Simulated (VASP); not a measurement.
# K2CuAsF6 (Fm-3m) in VASP: single point with PBEsol

Aim: the single point of K2CuAsF6 with PBEsol.

Program: VASP 6.6.1. These are calculated values, not measurements. Logs are shortened: lines on timing, memory, paths and dates and some standing lists are left out, and cuts for length are marked.

## 1. Starting point

Symmetry: Fm-3m, No. 225, cubic system. The conventional cell has a = 8.574 Å, b = 8.574 Å, c = 8.574 Å, α = 90.00°, β = 90.00°, γ = 90.00°. K (site symmetry -43m) is surrounded by 12 F at 3.03 Å. Cu (site symmetry m-3m) has 6 F at 2.20 Å as nearest neighbours. As (site symmetry m-3m) has 6 F at 2.09 Å as nearest neighbours. F (site symmetry 4mm) has 1 As at 2.09 Å and 1 Cu at 2.20 Å as nearest neighbours.

The cell comes from a database or a generator and needn't be the stable form of this composition.

## 2. Single point, PBEsol

Input file INCAR:

```
  PREC = Accurate
  ENCUT = 520
  EDIFF = 1E-6
  ISMEAR = 0
  SIGMA = 0.01
  LREAL = F
  LASPH = T
  NELM = 80
  ALGO = Normal
  ISIF = 2
  LWAVE = F
  LCHARG = T
  GGA = PS
  LELF = T
  LVHAR = T
  NBANDS = 49
```

Input file KPOINTS:

```
Automatic mesh
0
Gamma
  4 4 4
```

Input file POSCAR:

```
K2CuAsF6
1.0
    0.0000000000      4.2870130000      4.2870130000
    4.2870130000      0.0000000000      4.2870130000
    4.2870130000      4.2870130000      0.0000000000
K Cu As F
2 1 1 6
Direct
    0.7500000000      0.7500000000      0.7500000000
    0.2500000000      0.2500000000      0.2500000000
    0.5000000000      0.5000000000      0.5000000000
    0.0000000000      0.0000000000      0.0000000000
    0.7565890000      0.2434110000      0.2434110000
    0.2434110000      0.2434110000      0.7565890000
    0.2434110000      0.7565890000      0.7565890000
    0.2434110000      0.7565890000      0.2434110000
    0.7565890000      0.2434110000      0.7565890000
    0.7565890000      0.7565890000      0.2434110000
```

Potentials or basis: VASP PAW PBE potentials, release 64 (K_sv, Cu, As, F).

Started as:

```sh
$ cat potpaw_PBE.64/K_sv/POTCAR potpaw_PBE.64/Cu/POTCAR potpaw_PBE.64/As/POTCAR potpaw_PBE.64/F/POTCAR > POTCAR
$ mpirun -np 1 vasp_std > vasp.out
```

OUTCAR:

```text
PREC = Accurate
   ENCUT = 520
   EDIFF = 1E-6
   ISMEAR = 0
   LREAL = F
   LASPH = T
   NELM = 80
   ISIF = 2
   GGA = PS

 ion  position               nearest neighbor table
   1  0.750  0.750  0.750-
   2  0.250  0.250  0.250-
   3  0.500  0.500  0.500-   5 2.20   6 2.20   7 2.20   8 2.20   9 2.20  10 2.20
   4  0.000  0.000  0.000-   5 2.09   6 2.09   7 2.09   8 2.09   9 2.09  10 2.09
   5  0.757  0.243  0.243-   4 2.09   3 2.20
   6  0.243  0.243  0.757-   4 2.09   3 2.20
   7  0.243  0.757  0.757-   4 2.09   3 2.20
   8  0.243  0.757  0.243-   4 2.09   3 2.20
   9  0.757  0.243  0.757-   4 2.09   3 2.20
  10  0.757  0.757  0.243-   4 2.09   3 2.20

  LATTYP: Found a face centered cubic cell.
 ALAT       =     8.5740260000

  Lattice vectors:

 A1 = (   0.0000000000,   4.2870130000,   4.2870130000)
 A2 = (   4.2870130000,   0.0000000000,   4.2870130000)
 A3 = (   4.2870130000,   4.2870130000,   0.0000000000)

Analysis of symmetry for initial positions (statically):
=====================================================================
 Subroutine PRICEL returns:
 Original cell was already a primitive cell.

 Routine SETGRP: Setting up the symmetry group for a
 face centered cubic supercell.

 Subroutine GETGRP returns: Found 48 space group operations
 (whereof 48 operations were pure point group operations)
 out of a pool of 48 trial point group operations.

The static configuration has the point symmetry O_h .

Analysis of symmetry for dynamics (positions and initial velocities):
=====================================================================
 Subroutine PRICEL returns:
 Original cell was already a primitive cell.

 Routine SETGRP: Setting up the symmetry group for a
 face centered cubic supercell.

 Subroutine GETGRP returns: Found 48 space group operations
 (whereof 48 operations were pure point group operations)
 out of a pool of 48 trial point group operations.

The dynamic configuration has the point symmetry O_h .

 Subroutine INISYM returns: Found 48 space group operations
 (whereof 48 operations are pure point group operations),
 and found     1 'primitive' translations

----------------------------------------------------------------------------------------

                                     Primitive cell

  volume of cell :     157.5776

  direct lattice vectors                    reciprocal lattice vectors
     0.000000000  4.287013000  4.287013000    -0.116631323  0.116631323  0.116631323
     4.287013000  0.000000000  4.287013000     0.116631323 -0.116631323  0.116631323
     4.287013000  4.287013000  0.000000000     0.116631323  0.116631323 -0.116631323

  length of vectors
     6.062751927  6.062751927  6.062751927     0.202011378  0.202011378  0.202011378

  position of ions in fractional coordinates (direct lattice)
     0.750000000  0.750000000  0.750000000
     0.250000000  0.250000000  0.250000000
     0.500000000  0.500000000  0.500000000
     0.000000000  0.000000000  0.000000000
     0.756589000  0.243411000  0.243411000
     0.243411000  0.243411000  0.756589000
     0.243411000  0.756589000  0.756589000
     0.243411000  0.756589000  0.243411000
     0.756589000  0.243411000  0.756589000
     0.756589000  0.756589000  0.243411000

  ion indices of the primitive-cell ions
   primitive index   ion index
                 1           1
                 2           2
                 3           3
                 4           4
                 5           5
                 6           6
                 7           7
                 8           8
                 9           9
                10          10

----------------------------------------------------------------------------------------

 KPOINTS: Automatic mesh

Automatic generation of k-mesh.
 Grid dimensions read from file:
 generate k-points for:    4    4    4

 Generating k-lattice:

  Cartesian coordinates                     Fractional coordinates (reciprocal lattice)
    -0.029157831  0.029157831  0.029157831     0.250000000  0.000000000  0.000000000
     0.029157831 -0.029157831  0.029157831     0.000000000  0.250000000  0.000000000
     0.029157831  0.029157831 -0.029157831     0.000000000  0.000000000  0.250000000

  Length of vectors
     0.050502845  0.050502845  0.050502845

  Shift w.r.t. Gamma in fractional coordinates (k-lattice)
     0.000000000  0.000000000  0.000000000

 Subroutine IBZKPT returns following result:
 ===========================================

 Found      8 irreducible k-points:

 Following reciprocal coordinates:
            Coordinates               Weight
  0.000000  0.000000  0.000000      1.000000
  0.250000  0.000000  0.000000      8.000000
  0.500000  0.000000  0.000000      4.000000
  0.250000  0.250000  0.000000      6.000000
  0.500000  0.250000  0.000000     24.000000
 -0.250000  0.250000  0.000000     12.000000
  0.500000  0.500000  0.000000      3.000000
 -0.250000  0.500000  0.250000      6.000000
   k-points           NKPTS =      8   k-points in BZ     NKDIM =      8   number of bands    NBANDS=     49
   number of dos      NEDOS =    301   number of ions     NIONS =     10
   total plane-waves  NPLWV = 110592
   dimension x,y,z NGX =    48 NGY =   48 NGZ =   48
   dimension x,y,z NGXF=    96 NGYF=   96 NGZF=   96
   ions per type =               2   1   1   6
   NGX,Y,Z   is equivalent  to a cutoff of  13.16, 13.16, 13.16 a.u.
   NGXF,Y,Z  is equivalent  to a cutoff of  26.32, 26.32, 26.32 a.u.
 SYSTEM =  unknown system
   PREC   = accura    normal or accurate (medium, high low for compatibility)
   ISTART =      0    job   : 0-new  1-cont  2-samecut
   ICHARG =      2    charge: 1-file 2-atom 10-const
   ISPIN  =      1    spin polarized calculation?
   LNONCOLLINEAR =      F non collinear calculations
   LSORBIT =      F    spin-orbit coupling
   LASPH  =      T    aspherical Exc in radial PAW
   ENCUT  =  520.0 eV  38.22 Ry    6.18 a.u.  11.27 11.27 11.27*2*pi/ulx,y,z
   NELM   =     80;   NELMIN=  2; NELMDL= -5     # of ELM steps
   EDIFF  = 0.1E-05   stopping-criterion for ELM
   LREAL  =      F    real-space projection
   EDIFFG = 0.1E-04   stopping-criterion for IOM
   NSW    =      0    number of steps for IOM
   IBRION =     -1    ionic relax: 0-MD 1-quasi-New 2-CG
   NFREE  =      0    steps in history (QN), initial steepest desc. (CG)
   ISIF   =      2    stress and relaxation
   ISYM   =      2    0-nonsym 1-usesym 2-fastsym
   POTIM  = 0.5000    time-step for ionic-motion
   TEBEG  =    0.0;   TEEND  =   0.0 temperature during run
   PSTRESS=    0.0 pullay stress
   NELECT =      76.0000    total number of electrons
   NUPDOWN=      -1.0000    fix difference up-down
   EMIN   =  10.00;   EMAX   =-10.00  energy-range for DOS
   EFERMI =   0.00;   METHOD = LEGACY
   ISMEAR =     0;   SIGMA  =   0.01  broadening in eV -4-tet -1-fermi 0-gaus
   EFERMI_NEDOS =   21; number of points for ismear=-14 and -15
   IALGO  =     38    algorithm
   IMIX   =      4    mixing-type and parameters
     AMIX     =   0.40;   BMIX     =  1.00
     AMIX_MAG =   1.60;   BMIX_MAG =  1.00
  volume/ion in A,a.u.               =      15.76       106.34
  Fermi-wavevector in a.u.,A,eV,Ry     =   1.283851  2.426126 22.426115  1.648273
  Thomas-Fermi vector in A             =   2.416079
   LORBIT       =      0    0 simple, 1 ext, 2 COOP (PROOUT), +10 PAW based schemes
   GGA     = PS    functional components
   LHFCALC =     F    Hartree Fock is set to
   AEXX    =    0.0000 exact exchange contribution
   IVDW    =     0    specifies the selected vdW correction
   LEPSILON=     F    determine dielectric tensor
   LRPA    =     F    only Hartree local field effects (RPA)
 non-spin polarized calculation
 Gauss-broadening in eV      SIGMA  =   0.01
  energy-cutoff  :      520.00
  volume of cell :      157.58
 maximum number of plane-waves:      4279
 NGX is ok and might be reduce to    48
   NGX = 23   NGY = 23   NGZ = 23

 number of electron      76.0000036 magnetization

 Free energy of the ion-electron system (eV)
  ---------------------------------------------------
  ext. energy  EPLUGINS =         0.00000000
  ---------------------------------------------------
  free energy    TOTEN  =       -44.57532154 eV

  energy without entropy =      -44.57532154  energy(sigma->0) =      -44.57532154

 E-fermi :   2.5101     XC(G=0):  -9.2701

 val. band max:        2.4615189453   @ k =   0.5000   0.5000   0.0000
 cond. band min:       3.3761958805   @ k =   0.5000   0.0000   0.0000
 fundamental gap:      0.9146769352
 Fermi energy:         2.5101186553

 k-point     1 :       0.0000    0.0000    0.0000
  band No.  band energies     occupation
      1     -28.0771      2.00000
      2     -28.0567      2.00000
      3     -22.2048      2.00000
      4     -21.7340      2.00000
      5     -21.7340      2.00000
      6     -21.7340      2.00000
[... 41 lines left out ...]
     48       9.0896      0.00000
     49       9.5167      0.00000

 k-point     2 :       0.2500    0.0000    0.0000
  band No.  band energies     occupation
      1     -28.0734      2.00000
      2     -28.0590      2.00000
      3     -22.1680      2.00000
      4     -21.7845      2.00000
      5     -21.7184      2.00000
      6     -21.7184      2.00000
[... 41 lines left out ...]
     48       9.1620      0.00000
     49       9.5122      0.00000

 k-point     3 :       0.5000    0.0000    0.0000
  band No.  band energies     occupation
      1     -28.0656      2.00000
      2     -28.0655      2.00000
      3     -22.1178      2.00000
      4     -21.8485      2.00000
      5     -21.6986      2.00000
      6     -21.6986      2.00000
[... 249 lines left out ...]
     48       9.2150      0.00000
     49       9.7581      0.00000

 k-point     8 :      -0.2500    0.5000    0.2500
  band No.  band energies     occupation
      1     -28.0651      2.00000
      2     -28.0651      2.00000
      3     -22.0987      2.00000
      4     -21.7907      2.00000
      5     -21.7392      2.00000
      6     -21.7392      2.00000
[... 41 lines left out ...]
     48       9.0587      0.00000
     49       9.8645      0.00000

------------------------ aborting loop because EDIFF is reached ----------------------------------------

  FORCE on cell =-STRESS in cart. coord.  units (eV):
  Direction    XX          YY          ZZ          XY          YZ          ZX
  --------------------------------------------------------------------------------------
  -------------------------------------------------------------------------------------
  Total       -3.0516309     -3.0516309     -3.0516309      0.0000000      0.0000000     -0.0000000
  in kB      -31.0276000    -31.0276000    -31.0276000      0.0000000      0.0000000     -0.0000000
  external PRESSURE =     -31.0276000 kB  Pullay stress =       0.0000000 kB

 VOLUME and BASIS-vectors are now :
 -----------------------------------------------------------------------------
  energy-cutoff  :      520.00
  volume of cell :      157.58
      direct lattice vectors                 reciprocal lattice vectors
     0.000000000  4.287013000  4.287013000    -0.116631323  0.116631323  0.116631323
     4.287013000  0.000000000  4.287013000     0.116631323 -0.116631323  0.116631323
     4.287013000  4.287013000  0.000000000     0.116631323  0.116631323 -0.116631323

 POSITION                                       TOTAL-FORCE (eV/Angst)
 -----------------------------------------------------------------------------------
      6.43052      6.43052      6.43052        -0.000000     -0.000000      0.000000
      2.14351      2.14351      2.14351        -0.000000     -0.000000      0.000000
      4.28701      4.28701      4.28701        -0.000000     -0.000000      0.000000
      0.00000      0.00000      0.00000        -0.000000     -0.000000      0.000000
      2.08701      4.28701      4.28701        -0.021472     -0.000000      0.000000
      4.28701      4.28701      2.08701        -0.000000     -0.000000     -0.021472
      6.48701      4.28701      4.28701         0.021472     -0.000000      0.000000
      4.28701      2.08701      4.28701        -0.000000     -0.021472      0.000000
      4.28701      6.48701      4.28701        -0.000000      0.021472      0.000000
      4.28701      4.28701      6.48701        -0.000000     -0.000000      0.021472
 -----------------------------------------------------------------------------------
    total drift:                               -0.000000     -0.000000      0.000000

  FREE ENERGIE OF THE ION-ELECTRON SYSTEM (eV)
  ---------------------------------------------------
  free  energy   TOTEN  =       -44.5753215386 eV

  energy  without entropy=      -44.5753215386  energy(sigma->0) =      -44.57532154
```

Run time: 79 s. Hardware: 1 thread of Intel Xeon Platinum 8375C at 2.90GHz (Ice Lake), shared host; peak memory 0.35 GiB.

What came out:

| Quantity | Value |
| --- | --- |
| Free energy | -44.5753 eV |
| Pressure | -3.1 GPa |
| Largest force | 0.021 eV/Å |
| Band gap on the k mesh | 0.91 eV, indirect (least direct gap 1.48 eV) |

Forces in eV/Å, atoms in the order of the input:
```
K    0.000  0.000  0.000
K    0.000  0.000  0.000
Cu   0.000  0.000  0.000
As   0.000  0.000  0.000
F   -0.021  0.000  0.000
F    0.000  0.000 -0.021
F    0.021  0.000  0.000
F    0.000 -0.021  0.000
F    0.000  0.021  0.000
F    0.000  0.000  0.021
```

Caveat: the PAW data sets were made with another functional, which shifts forces and pressure a little. A k mesh can miss the band edges.
